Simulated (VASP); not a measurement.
# NbSi11N16 (a cell with a defect) in VASP: notebook, part 2 of 2

VASP 6.6.1.

### Step 3. Single point, PBE, collinear spin

INCAR

```
SYSTEM = NbSi11N16
ALGO     = Normal         ! electronic algorithm
EDIFF    = 1E-6           ! SCF threshold, eV
ENCUT    = 520            ! plane-wave cutoff, eV
GGA      = PE             ! functional
GGA_COMPAT= .False.      
ISIF     = 2              ! what is computed and relaxed
ISMEAR   = -1             ! smearing method
ISPIN    = 2              ! spin polarisation
LASPH    = .True.         ! aspherical terms in the spheres
LCHARG   = .False.        ! write CHGCAR
LMAXMIX  = 4              ! l up to which the mixer works
LORBIT   = 11             ! projections on sites
LREAL    = .False.        ! projectors in reciprocal space
LWAVE    = .False.        ! write WAVECAR
MAGMOM   = 0.01 0.01 0.01 0.01 0.01 0 0.01 0.01 0.01 0.01 0.01 0 0 0.01 0 0 0.04 0.01 0 0 0 0.01 0 -0.01 0.04 0.01 0 0.66 ! initial moments
NBANDS   = 92             ! bands
NELECT   = 138.0        
NELM     = 200            ! most SCF steps
NUPDOWN  = 2.0            ! fixed moment
PREC     = Accurate       ! precision mode
SIGMA    = 0.01           ! smearing width, eV
```

KPOINTS

```
k-points
0
Gamma
  1 1 1
  0 0 0
```

POSCAR

```
NbSi11N16
1.0
    7.6633883346      0.0000000000      0.0000000000
   -3.8316941673      6.6366889768      0.0000000000
    0.0000000000      0.0000000000      5.8522779955
Si N Nb
11 16 1
Direct
    0.2382949843      0.8295856075      0.3771976258
    0.3884441400      0.2171526368      0.1234164685
    0.8242628510      0.5893960584      0.1254269880
    0.1668297132      0.4066039865      0.3668307255
    0.5888779457      0.7598119468      0.3725469444
    0.7579234858      0.1701184006      0.1250620557
    0.2381049987      0.8296015115      0.8703460520
    0.8433960447      0.6023690637      0.6258128508
    0.1673207728      0.4070706811      0.8801299724
    0.5888067338      0.7598357970      0.8753698312
    0.7806252430      0.1686842107      0.6249020563
    0.3324829619      0.6645631449      0.3712806956
    0.6530214809      0.3278252872      0.1280491114
    0.9742816012      0.6829929375      0.3698784580
    0.3140503475      0.9649156314      0.1236066063
    0.6648131833      0.6917152549      0.1240082625
    0.2882481958      0.2769217060      0.3397722367
    0.0126389702      0.3490480364      0.1232521873
    0.7064214864      0.0228854738      0.3747010215
    0.3325806442      0.6650595495      0.8741369025
    0.7175010366      0.3491020090      0.6295254984
    0.9744165761      0.6837029491      0.8812845127
    0.3048506835      0.9652389643      0.6238486104
    0.6556345895      0.6761802620      0.6240591084
    0.2940181891      0.2824940687      0.9052368664
    0.0386448632      0.3275269217      0.6238340534
    0.7059977312      0.0230250333      0.8744654501
    0.4349988624      0.2861040504      0.6207315858
```

Potentials or basis: VASP PAW PBE potentials, release 64 (Si, N, Nb_sv).

Started as:

```console
> cat potpaw_PBE.64/Si/POTCAR potpaw_PBE.64/N/POTCAR potpaw_PBE.64/Nb_sv/POTCAR > POTCAR
> mpirun -np 1 vasp_gam > vasp.out
```

Run time: 2.4 min. Hardware: 1 thread of Intel Xeon 8481C, shared host; peak memory 0.53 GiB.

It converged, with:

```yaml
Free_energy: -217.6613 eV
Largest_force: 1.023 eV/Å
Net_moment: 2.00 μB per cell
Site_moments: Si +0.01; N +0.00, -0.01, +0.01, -0.00, +0.03 (each value once); Nb +1.08 μB
Valence_electrons_inside_the_program's_atomic_spheres: Si 1.66, 1.75, 1.62, 1.68, 1.64, 1.61 (each value once); N 3.98, 3.93, 3.95, 3.96, 3.99, 3.94, 4.00, 3.91, 3.90 (each value once); Nb 10.91
```

Forces on the atoms (eV/Å):
```
Si  -0.134  0.183 -0.157
Si   1.020 -0.043 -0.071
Si  -0.018  0.354  0.044
Si  -0.669  0.073  0.256
Si   0.458 -0.156 -0.141
Si   0.133 -0.352 -0.096
Si  -0.092  0.208  0.190
Si   0.187  0.190 -0.053
Si  -0.692  0.127 -0.252
Si   0.434 -0.091  0.167
Si  -0.003  0.098  0.024
N    0.027 -0.092  0.127
N   -0.800 -0.128  0.005
N   -0.325 -0.076  0.203
N    0.185 -0.568  0.007
N   -0.469  0.454  0.019
N    0.014  0.060  0.734
N    0.180  0.095 -0.011
N    0.048  0.541  0.086
N   -0.018 -0.114 -0.060
N    0.374 -0.123 -0.079
N   -0.344 -0.049 -0.287
N   -0.087 -0.453 -0.028
N   -0.292  0.037  0.017
N    0.245 -0.035 -0.752
N    0.687 -0.163 -0.059
N    0.083  0.460 -0.019
Nb  -0.128 -0.437  0.185
```

Caveat: the k points lie up to 1.07 Å⁻¹ apart, too coarse for converged energies, forces and pressures; the cell carries a net charge on a neutralising background, which shifts energy and pressure; the cell is charged against a uniform background, so pressure and absolute levels hang on convention; the moment is held away from its start; the total moment is fixed, so each spin has its own Fermi level and the state may be an excited one.

### Step 4. Single point, PBE

INCAR

```
SYSTEM = NbSi11N16
PREC = Accurate ; ENCUT = 520
EDIFF = 1E-6 ; ISMEAR = -1
SIGMA = 0.01 ; LREAL = .FALSE.
LASPH = .TRUE. ; NELM = 120
ALGO = Normal ; ISIF = 2
LWAVE = .FALSE. ; LCHARG = .TRUE.
GGA = PE ; LELF = .TRUE.
LVHAR = .TRUE. ; NBANDS = 88
NELECT = 136.0 ; GGA_COMPAT = .FALSE.
```

KPOINTS

```
Automatic mesh
0
G
  1 1 1
  0 0 0
```

POSCAR

```
NbSi11N16
1.0
    7.6633883346      0.0000000000      0.0000000000
   -3.8316941673      6.6366889768      0.0000000000
    0.0000000000      0.0000000000      5.8522779955
Si N Nb
11 16 1
Direct
    0.2312259312      0.8230013146      0.3711640190
    0.4063223461      0.2301754064      0.1264344746
    0.8240494967      0.5903542457      0.1273047221
    0.1670443036      0.4133897055      0.3686008002
    0.5924471143      0.7622712884      0.3735947884
    0.7624525993      0.1671758061      0.1268651178
    0.2317574667      0.8232762112      0.8800787038
    0.8355203255      0.5980852506      0.6275294993
    0.1674900580      0.4135062325      0.8815725554
    0.5927008970      0.7623713302      0.8764674459
    0.7792338331      0.1662293041      0.6265499955
    0.3341874376      0.6685733682      0.3713527187
    0.6626597523      0.3284867542      0.1302174375
    0.9706233124      0.6718928590      0.3746220976
    0.3012837491      0.9713098755      0.1258255208
    0.6670436445      0.6931746940      0.1250614493
    0.3216255651      0.3083142555      0.3513847426
    0.0202037494      0.3376160481      0.1249245703
    0.7042299706      0.0238904981      0.3770621292
    0.3345811976      0.6686551144      0.8754756578
    0.6939022577      0.3368569892      0.6314535447
    0.9712410925      0.6718092803      0.8803412924
    0.2947006252      0.9595844031      0.6256897209
    0.6565709326      0.6782688712      0.6251273935
    0.3219044856      0.3085758678      0.9014132868
    0.0390682171      0.3260732056      0.6251892203
    0.7037857922      0.0240253077      0.8755050309
    0.4102517422      0.2480723776      0.6261773850
```

Started as:

```console
> cat potpaw_PBE.64/Si/POTCAR potpaw_PBE.64/N/POTCAR potpaw_PBE.64/Nb_sv/POTCAR > POTCAR
> mpirun -np 1 vasp_gam > vasp.out
```

Wall time 53 s (1 thread of Intel Xeon 8481C, shared host); peak memory 0.4 GiB.

Results (log left out):

* Free energy: -236.5470 eV
* Largest force: 0.723 eV/Å

Forces on the atoms (eV/Å):
```
Si  -0.220  0.243 -0.028
Si   0.401 -0.252  0.024
Si   0.167  0.342 -0.011
Si  -0.524  0.008  0.206
Si   0.386 -0.167 -0.056
Si   0.169 -0.218 -0.106
Si  -0.213  0.208  0.092
Si   0.287 -0.037  0.002
Si  -0.598  0.034 -0.196
Si   0.362 -0.134  0.089
Si   0.020 -0.051  0.028
N   -0.023 -0.136  0.136
N   -0.351 -0.140 -0.073
N   -0.296 -0.143  0.167
N    0.174 -0.610 -0.012
N   -0.341  0.439  0.051
N    0.217 -0.326  0.299
N    0.126  0.252  0.045
N    0.028  0.546  0.066
N   -0.052 -0.147 -0.008
N    0.205  0.384 -0.123
N   -0.349 -0.136 -0.284
N    0.035 -0.543 -0.010
N   -0.416  0.158  0.039
N    0.326 -0.389 -0.362
N    0.702  0.171 -0.012
N    0.056  0.490  0.017
Nb  -0.276  0.154  0.018
```

Levels at points of the mesh, in eV from the Fermi level:
```
           k point  band 65  band 66  band 67  band 68  band 69  band 70  band 71  band 72
(0.00, 0.00, 0.00)    -1.22    -0.48    -0.45    -0.34     2.11     3.01     3.57     3.76
```

Caveat: the k points lie up to 1.07 Å⁻¹ apart, too coarse for converged energies, forces and pressures; the cell carries a net charge on a neutralising background, which shifts energy and pressure; the cell is charged against a uniform background, so pressure and absolute levels hang on convention.

### Step 5. Single point, LDA

INCAR

```
SYSTEM = NbSi11N16
PREC     = Accurate       ! precision mode
ENCUT    = 520            ! plane-wave cutoff, eV
EDIFF    = 1E-6           ! SCF threshold, eV
ISMEAR   = -1             ! smearing method
SIGMA    = 0.01           ! smearing width, eV
LREAL    = .False.        ! projectors in reciprocal space
LASPH    = .True.         ! aspherical terms in the spheres
NELM     = 120            ! most SCF steps
ALGO     = Normal         ! electronic algorithm
ISIF     = 2              ! what is computed and relaxed
LWAVE    = .False.        ! write WAVECAR
LCHARG   = .True.         ! write CHGCAR
GGA      = CA             ! functional
LELF     = .True.         ! ELF
LVHAR    = .True.       
NBANDS   = 88             ! bands
NELECT   = 136.0        
GGA_COMPAT= .False.
```

KPOINTS

```
Automatic mesh
0
Gamma
  1 1 1
  0.25 0.25 0.25
```

POSCAR is that of step 4.

Potentials or basis: VASP PAW LDA potentials, release 64 (Si, N, Nb_sv).

Started as:

```console
> cat potpaw_LDA.64/Si/POTCAR potpaw_LDA.64/N/POTCAR potpaw_LDA.64/Nb_sv/POTCAR > POTCAR
> mpirun -np 1 vasp_std > vasp.out
```

Run time: 5.3 min. Hardware: 1 thread of Intel Xeon 8481C, shared host; peak memory 0.39 GiB.

It converged, with:

* Free energy: -264.3610 eV
* Largest force: 0.197 eV/Å

Forces in eV/Å, atoms in the order of the input:
```
Si  -0.061 -0.082  0.006
Si  -0.031  0.132  0.031
Si   0.011 -0.053 -0.008
Si   0.110 -0.002 -0.011
Si  -0.011 -0.107  0.006
Si   0.065  0.160 -0.095
Si  -0.053 -0.113  0.051
Si   0.026 -0.050  0.000
Si   0.040  0.020  0.012
Si  -0.031 -0.077  0.025
Si   0.046  0.078  0.022
N   -0.041  0.006  0.030
N    0.065  0.000 -0.069
N    0.140  0.016  0.019
N    0.061 -0.117 -0.009
N   -0.084 -0.021  0.048
N    0.094  0.039 -0.064
N   -0.071 -0.063  0.048
N   -0.069  0.107  0.042
N   -0.070 -0.001  0.090
N   -0.072 -0.012 -0.131
N    0.074  0.024 -0.129
N   -0.054  0.038 -0.008
N   -0.035 -0.002  0.041
N    0.167 -0.010 -0.056
N   -0.082 -0.053  0.025
N   -0.035  0.064  0.024
Nb  -0.101  0.079  0.060
```

Levels at points of the mesh, in eV from the Fermi level:
| k point | band 66 | band 67 | band 68 | band 69 | band 70 | band 71 |
| --- | --- | --- | --- | --- | --- | --- |
| (0.25, 0.25, 0.25) | -0.66 | -0.47 | -0.29 | 2.48 | 3.10 | 3.84 |

Caveat: the cell carries a net charge on a neutralising background, which shifts energy and pressure; the cell is charged against a uniform background, so pressure and absolute levels hang on convention.
